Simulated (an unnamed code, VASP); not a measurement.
# Cross-check of VSi2 between VASP and the unnamed code, part 2 of 2

One calculation is typed for both programs; each brings its own data sets. How far apart do they land?  Valence electrons are named where the data sets of a main pair hold unlike numbers.

VASP 6.6.1 and the unnamed code.

So far. Step 2 (unnamed code: single point, PBEsol, DFT+U): The run ends at a pressure of -1.46 GPa, with forces up to 0.14 eV/Å.

**3. VASP: single point, PBEsol, DFT+U**

Level of this step: PBEsol, DFT+U (V d 3 eV), spin-polarised from a ferromagnetic start; plane waves and PAW (V, Si) (VASP).

The same cell, functional, mesh and smearing now go to VASP, with its own data sets.

Lines of VASP's logs that name or quote its potential files are left out.

The input, INCAR:

```
SYSTEM = VSi2
PREC = Normal
ENCUT = 350
EDIFF = 1E-06
NELM = 150
ISMEAR = 0
SIGMA = 0.05
LREAL = Auto
ALGO = Normal
GGA = PS
NBANDS = 63
ISPIN = 2
MAGMOM = 2 2 2 2 2 2 0 0 0 0 0 0 0 0 0 0 0 0
LDAU = .TRUE.
LDAUTYPE = 2
LDAUL = 2 -1
LDAUU = 3 0
LDAUJ = 0 0
LDAUPRINT = 1
LASPH = .TRUE.
LMAXMIX = 4
LORBIT = 11
LWAVE = .FALSE.
LCHARG = .TRUE.
KPAR = 2
AMIX = 0.2
BMIX = 1E-04
AMIX_MAG = 0.8
BMIX_MAG = 1E-04
```

The input, POSCAR:

```
VSi2
1.0
    9.1452000000      0.0000000000      0.0000000000
   -2.2863000000      3.9599877613      0.0000000000
    0.0000000000      0.0000000000      6.3744000000
V Si
6 12
Direct
    0.0000000000      0.5000000000      0.3333333333
    0.5000000000      0.5000000000      0.3333333333
    0.2500000000      0.5000000000      0.6666666667
    0.7500000000      0.5000000000      0.6666666667
    0.2500000000      0.0000000000      0.0000000000
    0.7500000000      0.0000000000      0.0000000000
    0.1626000000      0.1626000000      0.3333333333
    0.6626000000      0.1626000000      0.3333333333
    0.0813000000      0.8374000000      0.6666666667
    0.5813000000      0.8374000000      0.6666666667
    0.4187000000      0.6748000000      0.0000000000
    0.9187000000      0.6748000000      0.0000000000
    0.3374000000      0.8374000000      0.3333333333
    0.8374000000      0.8374000000      0.3333333333
    0.4187000000      0.1626000000      0.6666666667
    0.9187000000      0.1626000000      0.6666666667
    0.0813000000      0.3252000000      0.0000000000
    0.5813000000      0.3252000000      0.0000000000
```

The input, KPOINTS:

```
Automatic mesh
0
Gamma
4 4 3
0 0 0
```

PAW data sets: V and Si (PBE family, release 64).

Launch:

```bash
> mpirun -np 2 vasp_std
```

Numbers of over 12 decimals in the logs are rounded to 6 here.

The program printed:

```text
[banner, memory and clock lines left out]
running    2 mpi-ranks, on    1 nodes
 distrk:  each k-point on    1 cores,    2 groups
 distr:  one band on    1 cores,    1 groups

 POSCAR found type information on POSCAR V Si
 POSCAR found :  2 types and      18 ions
|                                                                             |
|               ----> ADVICE to this user running VASP <----                  |
|                                                                             |
|     You enforced a specific xc type in the INCAR file but a different       |
|     [... a line on the potential file left out ...]
|     I HOPE YOU KNOW WHAT YOU ARE DOING!                                     |
|                                                                             |

 LDA part: xc-table for (Slater+PW92), standard interpolation
 POSCAR, INCAR and KPOINTS ok, starting setup
 FFT: planning ... GRIDC
 FFT: planning ... GRID_SOFT
 FFT: planning ... GRID
 WAVECAR not read
 entering main loop
       N       E                     dE             d eps       ncg     rms          rms(c)
DAV:   1     0.456566530906E+03    0.45657E+03   -0.19818E+04  4536   0.885E+02
DAV:   2    -0.542330814256E+02   -0.51080E+03   -0.48120E+03  4536   0.271E+02
DAV:   3    -0.126711234901E+03   -0.72478E+02   -0.66586E+02  6542   0.950E+01
DAV:   4    -0.131114352190E+03   -0.44031E+01   -0.43003E+01  7600   0.306E+01
DAV:   5    -0.131223709899E+03   -0.10936E+00   -0.10872E+00  7496   0.504E+00    0.454E+01
DAV:   6    -0.116888180851E+03    0.14336E+02   -0.66968E+01  7274   0.512E+01    0.137E+01
DAV:   7    -0.116732573814E+03    0.15561E+00   -0.41066E+00  7328   0.104E+01    0.122E+01
DAV:   8    -0.116126723223E+03    0.60585E+00   -0.30122E+00  6936   0.107E+01    0.398E+00
DAV:   9    -0.116083770979E+03    0.42952E-01   -0.58862E-01  7201   0.801E+00    0.232E+00
DAV:  10    -0.116063063326E+03    0.20708E-01   -0.29296E-01  6921   0.463E+00    0.126E+00
DAV:  11    -0.116058314663E+03    0.47487E-02   -0.24008E-02  6800   0.112E+00    0.775E-01
DAV:  12    -0.116058580281E+03   -0.26562E-03   -0.85677E-03  6488   0.353E-01    0.462E-01
DAV:  13    -0.116060176690E+03   -0.15964E-02   -0.50943E-03  6120   0.490E-01    0.319E-01
DAV:  14    -0.116061017985E+03   -0.84130E-03   -0.13726E-03  6664   0.197E-01    0.122E-01
DAV:  15    -0.116061106414E+03   -0.88429E-04   -0.42341E-04  6360   0.128E-01    0.800E-02
DAV:  16    -0.116061131525E+03   -0.25111E-04   -0.24614E-04  7048   0.105E-01    0.339E-02
DAV:  17    -0.116061122950E+03    0.85747E-05   -0.40700E-05  6792   0.438E-02    0.165E-02
DAV:  18    -0.116061132236E+03   -0.92854E-05   -0.10686E-05  6864   0.171E-02    0.115E-02
DAV:  19    -0.116061134376E+03   -0.21407E-05   -0.38910E-06  5200   0.107E-02    0.762E-03
DAV:  20    -0.116061138269E+03   -0.38933E-05   -0.55171E-06  5816   0.126E-02    0.466E-03
DAV:  21    -0.116061139598E+03   -0.13285E-05   -0.31194E-06  4163   0.948E-03    0.407E-03
DAV:  22    -0.116061140568E+03   -0.97014E-06   -0.66431E-07  3302   0.584E-03
   1 F= -.11606114E+03 E0= -.11605862E+03  d E =-.503189E-02  mag=     3.3629
```

From OUTCAR (step 3):

```text
ion  position               nearest neighbor table
   1  0.000  0.500  0.333-  12 2.51  17 2.51  16 2.51   9 2.51   7 2.62  14 2.62  14 2.62   7 2.62
                             8 2.67  13 2.67   6 3.12   5 3.12   4 3.12   3 3.12
   2  0.500  0.500  0.333-  11 2.51  18 2.51  15 2.51  10 2.51   8 2.62  13 2.62  13 2.62   8 2.62
                            14 2.67   7 2.67   5 3.12   6 3.12   4 3.12   3 3.12
   3  0.250  0.500  0.667-  11 2.51  17 2.51  13 2.51   7 2.51  15 2.62   9 2.62  10 2.62  16 2.62
                            15 2.67   9 2.67   5 3.12   5 3.12   2 3.12   1 3.12
   4  0.750  0.500  0.667-  12 2.51  18 2.51  14 2.51   8 2.51  16 2.62  10 2.62   9 2.62  15 2.62
                            10 2.67  16 2.67   6 3.12   6 3.12   2 3.12   1 3.12
   5  0.250  0.000  0.000-   7 2.51   9 2.51  13 2.51  15 2.51  12 2.62  18 2.62  17 2.62  11 2.62
                            11 2.67  17 2.67   3 3.12   1 3.12   3 3.12   2 3.12
   6  0.750  0.000  0.000-   8 2.51  10 2.51  14 2.51  16 2.51  11 2.62  17 2.62  12 2.62  18 2.62
                            12 2.67  18 2.67   4 3.12   2 3.12   4 3.12   1 3.12
   7  0.163  0.163  0.333-  17 2.48   9 2.48   5 2.51   3 2.51  14 2.58   1 2.62   1 2.62   2 2.67
                            13 2.67  13 2.67  12 3.08  16 3.08
   8  0.663  0.163  0.333-  18 2.48  10 2.48   6 2.51   4 2.51  13 2.58   2 2.62   2 2.62   1 2.67
                            14 2.67  14 2.67  11 3.08  15 3.08
   9  0.081  0.837  0.667-  12 2.48   7 2.48   5 2.51   1 2.51  16 2.58   3 2.62   4 2.62   3 2.67
                            16 2.67  15 2.67  17 3.08  14 3.08
  10  0.581  0.837  0.667-  11 2.48   8 2.48   6 2.51   2 2.51  15 2.58   4 2.62   3 2.62   4 2.67
                            15 2.67  16 2.67  18 3.08  13 3.08
  11  0.419  0.675  0.000-  10 2.48  13 2.48   2 2.51   3 2.51  18 2.58   6 2.62   5 2.62   5 2.67
                            18 2.67  17 2.67   8 3.08  15 3.08
  12  0.919  0.675  0.000-   9 2.48  14 2.48   1 2.51   4 2.51  17 2.58   5 2.62   6 2.62   6 2.67
                            17 2.67  18 2.67   7 3.08  16 3.08
  13  0.337  0.837  0.333-  11 2.48  15 2.48   5 2.51   3 2.51   8 2.58   2 2.62   2 2.62   1 2.67
                             7 2.67   7 2.67  18 3.08  10 3.08
  14  0.837  0.837  0.333-  12 2.48  16 2.48   6 2.51   4 2.51   7 2.58   1 2.62   1 2.62   2 2.67
                             8 2.67   8 2.67  17 3.08   9 3.08
  15  0.419  0.163  0.667-  18 2.48  13 2.48   5 2.51   2 2.51  10 2.58   3 2.62   4 2.62   3 2.67
                            10 2.67   9 2.67  11 3.08   8 3.08
  16  0.919  0.163  0.667-  17 2.48  14 2.48   6 2.51   1 2.51   9 2.58   4 2.62   3 2.62   4 2.67
                             9 2.67  10 2.67  12 3.08   7 3.08
  17  0.081  0.325  0.000-  16 2.48   7 2.48   1 2.51   3 2.51  12 2.58   6 2.62   5 2.62   5 2.67
                            12 2.67  11 2.67  14 3.08   9 3.08
  18  0.581  0.325  0.000-  15 2.48   8 2.48   2 2.51   4 2.51  11 2.58   5 2.62   6 2.62   6 2.67
                            11 2.67  12 2.67  13 3.08  10 3.08

  LATTYP: Found a simple orthorhombic cell.
 ALAT       =     4.5726000000
 B/A-ratio  =     1.3940427766
 C/A-ratio  =     1.7320508076

 Subroutine GETGRP returns: Found  4 space group operations
 (whereof  2 operations were pure point group operations)

The static configuration has the point symmetry C_2 .
 The point group associated with its full space group is D_2 .

 Found     18 irreducible k-points:

   k-points           NKPTS =     18   k-points in BZ     NKDIM =     18   number of bands    NBANDS=     63

   dimension x,y,z NGX =    42 NGY =   24 NGZ =   30
   dimension x,y,z NGXF=    84 NGYF=   48 NGZF=   60

   ENCUT  =  350.0 eV  25.72 Ry    5.07 a.u.  13.95  6.98  9.72*2*pi/ulx,y,z

   NELECT =      78.0000    total number of electrons

 k-points in reciprocal lattice and weights: Automatic mesh
   0.00000000  0.00000000  0.00000000       0.021
   0.25000000  0.00000000  0.00000000       0.042
   0.50000000  0.00000000  0.00000000       0.021
   0.00000000  0.25000000  0.00000000       0.083
   0.25000000  0.25000000  0.00000000       0.042
  -0.25000000  0.25000000  0.00000000       0.042
   0.00000000  0.50000000  0.00000000       0.021
   0.25000000  0.50000000  0.00000000       0.042
   0.50000000  0.50000000  0.00000000       0.021
[...]
0.25000000  0.50000000  0.33333333       0.083
   0.50000000  0.50000000  0.33333333       0.042

atom =   1  type =  1  l = 2

 onsite density matrix

spin component  1

  0.4453 -0.0000 -0.0570 -0.0000  0.0027
 -0.0000  0.4873  0.0000 -0.0914 -0.0000
 -0.0570  0.0000  0.4538 -0.0000 -0.0329
[...]
39       9.3330      1.00000
     40       9.5590      1.00000
     41       9.8375      0.94648
     42       9.8901      0.54986
     43      10.9440      0.00000
     44      11.1764      0.00000
     45      11.1846      0.00000
     46      11.8959      0.00000
     47      12.0095      0.00000
    ...

 k-point     2 :       0.2500    0.0000    0.0000
  band No.  band energies     occupation
    ...
     38       8.9955      1.00000
     39       9.2386      1.00000
     40       9.3138      1.00000
     41       9.5855      1.00000
     42       9.7967      0.99718
     43      11.0338      0.00000
     44      11.2070      0.00000
     45      11.3125      0.00000
     46      11.6421      0.00000
     47      11.6921      0.00000
    ...

 k-point     3 :       0.5000    0.0000    0.0000
  band No.  band energies     occupation
    ...
     38       8.5349      1.00000
     39       8.7462      1.00000
     40       8.7462      1.00000
     41       9.6208      1.00000
     42       9.6208      1.00000
     43      11.3072      0.00000
     44      11.3072      0.00000
     45      11.3407      0.00000
     46      11.3407      0.00000
     47      11.4752      0.00000
    ...

 k-point     4 :       0.0000    0.2500    0.0000
  band No.  band energies     occupation
    ...
     38       8.9164      1.00000
     39       9.3362      1.00000
     40       9.6318      1.00000
     41       9.6479      1.00000
     42       9.6858      1.00000
     43      11.0983      0.00000
     44      11.2936      0.00000
     45      11.3059      0.00000
     46      11.3064      0.00000
     47      11.3307      0.00000
    ...

 k-point     5 :       0.2500    0.2500    0.0000
  band No.  band energies     occupation
    ...
     38       8.9791      1.00000
     39       9.2416      1.00000
     40       9.2416      1.00000
     41       9.5567      1.00000
     42       9.5567      1.00000
     43      11.1272      0.00000
     44      11.1272      0.00000
     45      11.2303      0.00000
     46      11.2303      0.00000
     47      11.3540      0.00000
    ...

 k-point     6 :      -0.2500    0.2500    0.0000
  band No.  band energies     occupation
    ...
     38       8.7359      1.00000
     39       9.5394      1.00000
     40       9.6766      1.00000
     41       9.6973      1.00000
     42       9.7870      0.99882
     43      11.1504      0.00000
     44      11.2222      0.00000
     45      11.3919      0.00000
     46      11.3978      0.00000
     47      11.4254      0.00000
    ...

 spin component 2
 k-point     1 :       0.0000    0.0000    0.0000
  band No.  band energies     occupation
    ...
     34       8.6199      1.00000
     35       8.7375      1.00000
     36       8.9315      1.00000
     37       9.7086      1.00000
     38       9.8286      0.96888
     39      10.3295      0.00000
     40      10.3401      0.00000
     41      10.8661      0.00000
     42      10.8755      0.00000
     43      11.2823      0.00000
    ...

  Total       -2.7486698     -2.6868743     -0.4216668     -0.0535165      0.0000000      0.0000000
  in kB      -19.0768555    -18.6479702     -2.9265342     -0.3714256      0.0000000      0.0000000
  external PRESSURE =     -13.5504533 kB  Pullay stress =       0.0000000 kB

  energy-cutoff  :      350.00
  volume of cell :      230.85
      direct lattice vectors                 reciprocal lattice vectors
     9.145200000  0.000000000  0.000000000     0.109346980  0.063131508  0.000000000
    -2.286300000  3.959987761  0.000000000     0.000000000  0.252526033  0.000000000
     0.000000000  0.000000000  6.374400000     0.000000000  0.000000000  0.156877510

 POSITION                                       TOTAL-FORCE (eV/Angst)
 -----------------------------------------------------------------------------------
     -1.14315      1.97999      2.12480        -0.000000     -0.000000     -0.000000
      3.42945      1.97999      2.12480        -0.000000     -0.000000     -0.000000
      1.14315      1.97999      4.24960        -0.000000     -0.000000      0.046466
      5.71575      1.97999      4.24960        -0.000000     -0.000000      0.046466
      2.28630      0.00000      0.00000        -0.000000     -0.000000     -0.046466
      6.85890      0.00000      0.00000        -0.000000     -0.000000     -0.046466
      1.11526      0.64389      2.12480         0.076779      0.044328     -0.000000
      5.68786      0.64389      2.12480         0.076779      0.044328     -0.000000
     -1.17104      3.31609      4.24960         0.085348     -0.049984      0.000690
      3.40156      3.31609      4.24960         0.085348     -0.049984      0.000690
      2.28630      2.67220      0.00000         0.000614     -0.098905     -0.000690
      6.85890      2.67220      0.00000         0.000614     -0.098905     -0.000690
      1.17104      3.31609      2.12480        -0.076779     -0.044328     -0.000000
      5.74364      3.31609      2.12480        -0.076779     -0.044328     -0.000000
      3.45734      0.64389      4.24960        -0.085348      0.049984      0.000690
      8.02994      0.64389      4.24960        -0.085348      0.049984      0.000690
     -0.00000      1.28779      0.00000        -0.000614      0.098905     -0.000690
      4.57260      1.28779      0.00000        -0.000614      0.098905     -0.000690
 -----------------------------------------------------------------------------------
    total drift:                                0.000000      0.000000      0.000003

  FREE ENERGIE OF THE ION-ELECTRON SYSTEM (eV)
  ---------------------------------------------------
  free  energy   TOTEN  =      -116.0611405681 eV

  energy  without entropy=     -116.0561086758  energy(sigma->0) =     -116.05862462

 total charge
# of ion       s       p       d       tot
------------------------------------------
    1        0.442   0.732   3.705   4.879
    2        0.442   0.732   3.705   4.879
    3        0.442   0.732   3.704   4.879
    4        0.442   0.732   3.704   4.879
    5        0.442   0.732   3.704   4.879
    6        0.442   0.732   3.704   4.879
    7        0.755   0.886   0.000   1.642
    8        0.755   0.886   0.000   1.642
    9        0.756   0.886   0.000   1.642
   10        0.756   0.886   0.000   1.642
   11        0.756   0.886   0.000   1.642
   12        0.756   0.886   0.000   1.642
   13        0.755   0.886   0.000   1.642
   14        0.755   0.886   0.000   1.642
   15        0.756   0.886   0.000   1.642
   16        0.756   0.886   0.000   1.642
   17        0.756   0.886   0.000   1.642
   18        0.756   0.886   0.000   1.642
--------------------------------------------------
tot         11.719  15.029  22.226  48.975

 magnetization (x)
# of ion       s       p       d       tot
------------------------------------------
    1        0.002   0.002   0.668   0.672
    2        0.002   0.002   0.668   0.672
    3        0.002   0.003   0.669   0.674
    4        0.002   0.003   0.669   0.674
    5        0.002   0.003   0.669   0.674
    6        0.002   0.003   0.669   0.674
    7       -0.013  -0.025   0.000  -0.038
    8       -0.013  -0.025   0.000  -0.038
    9       -0.013  -0.024   0.000  -0.037
   10       -0.013  -0.024   0.000  -0.037
   11       -0.013  -0.024   0.000  -0.037
   12       -0.013  -0.024   0.000  -0.037
   13       -0.013  -0.025   0.000  -0.038
   14       -0.013  -0.025   0.000  -0.038
   15       -0.013  -0.024   0.000  -0.037
   16       -0.013  -0.024   0.000  -0.037
   17       -0.013  -0.024   0.000  -0.037
   18       -0.013  -0.024   0.000  -0.037
--------------------------------------------------
tot         -0.148  -0.275   4.011   3.588

[... 5 further parts left out ...]
```

The magnetic state follows from one typed start and may not be the lowest. The k-mesh is coarse for a metal. A U on the itinerant d states of such a compound is hard to justify; it moves the bands at the Fermi level and favours large moments. The PAW data sets were made with PBE, which is usual practice but a small mismatch for other functionals. The data set V keeps the semicore shell frozen, which is cheaper and a little less accurate.

**4. Side by side**

Known differences besides the potentials themselves: U acts on the PAW sphere in VASP and on atomic orbitals in the unnamed code, so only states and trends compare; the data sets hold 126 valence electrons in the unnamed code (on its default PAW (the set named soft_2) files) and 78 in VASP; the cutoff is 420 eV in the unnamed code and 350 eV in VASP (PREC = Normal, projectors in real space); the unnamed code makes its cores anew for this functional, VASP keeps those of its PBE data sets; site moments are counted in spheres of each program's own size. Total energies have different zeros and are not compared.

Both answers:

```tsv
quantity	unnamed code	VASP	difference
pressure (GPa)	-1.46	-1.36	-0.10
total moment (μB)	5.45	3.36	+2.09
moment on V4 (μB)	0.99	0.67	+0.32
moment on V3 (μB)	0.99	0.67	+0.32
moment on V6 (μB)	0.99	0.67	+0.32
moment on V5 (μB)	0.99	0.67	+0.32
moment on V1 (μB)	0.91	0.67	+0.24
moment on V2 (μB)	0.91	0.67	+0.24
moment on Si7 (μB)	-0.06	-0.04	-0.03
moment on Si8 (μB)	-0.06	-0.04	-0.03
```

Forces on 10 of the 18 atoms, those with the largest forces and the largest differences (eV/Å; atoms numbered as in POSCAR):

```tsv
atom	unnamed code x, y, z	VASP x, y, z
V3	0.000, 0.000, -0.047	0.000, 0.000, 0.046
V5	0.000, 0.000, 0.047	0.000, 0.000, -0.046
V6	0.000, 0.000, 0.047	0.000, 0.000, -0.046
Si7	0.118, 0.068, 0.000	0.077, 0.044, 0.000
Si8	0.118, 0.068, 0.000	0.077, 0.044, 0.000
Si11	0.016, -0.104, 0.051	0.001, -0.099, -0.001
Si13	-0.118, -0.068, 0.000	-0.077, -0.044, 0.000
Si14	-0.118, -0.068, 0.000	-0.077, -0.044, 0.000
Si15	-0.082, 0.066, -0.051	-0.085, 0.050, 0.001
Si16	-0.082, 0.066, -0.051	-0.085, 0.050, 0.001
```

The forces differ by 35 meV/Å r.m.s., which is 75.8 % of the r.m.s. force of 0.047 eV/Å (both taken over all components). The two runs ended with unlike total or site moments, perhaps in different magnetic states; the other differences may follow from that, so they don't measure the programs' precision. The unnamed code's pressure holds a Pulay correction of 0.05 GPa; VASP's holds none.

**5. What the set-up changes**

Further runs change the set-up of one program: the unnamed code's method, potentials or start, or VASP's data sets, cutoff or form of LDA. The table gives the unnamed code less VASP for each quantity, since a change that brings one quantity closer may part another.

```tsv
run	r.m.s. force difference (meV/Å)	pressure (GPa)	total moment (μB)
as above	35	-0.10	2.1
a start from the moments at which VASP ended, with the unnamed code's search for lower states switched off	10	-1.6	0.43
cores kept as stored	36	0.021	2.1
```

Wall times of the further runs, in the table's order: the unnamed code 59 s and the unnamed code 44 s, on 8 threads of Arm Neoverse N1, shared host.

**6. Results**

- difference in total moment (single point, PBEsol, DFT+U): 2.1 μB

**Reading.** The difference in total moment is 2.1 μB (single point, PBEsol, DFT+U). The data sets hold unlike numbers of valence electrons (126 in the unnamed code and 78 in VASP), so part of the differences may come from the potentials. The runs of the single point, PBEsol, DFT+U pair ended with unlike moments, so it says little about numerical agreement. Single point, PBEsol, DFT+U, a start from the moments at which VASP ended, with the unnamed code's search for lower states switched off: r.m.s. force difference goes from 35 to 10 meV/Å; the difference in pressure goes from -0.10 to -1.6 GPa; the difference in total moment goes from 2.1 to 0.43 μB. Single point, PBEsol, DFT+U, cores kept as stored: the difference in pressure goes from -0.10 to 0.021 GPa. How closely two codes agree says nothing of how well the functional describes the real material.

[Lines on the potential files, build, host, timing and source positions are cut from VASP's logs without a mark.]

[Logs are printed without paths, hosts, clocks, repeated set-up lines and the standing remarks that a program may print on its own settings, such as how far it seeks lower states.]

[Hosts, paths, dates, database ids (printed as entryN), source tags and the programs' standing remarks are cut or masked in the printed files.]

[VASP runs that did not converge can be left out without a line of their own.]
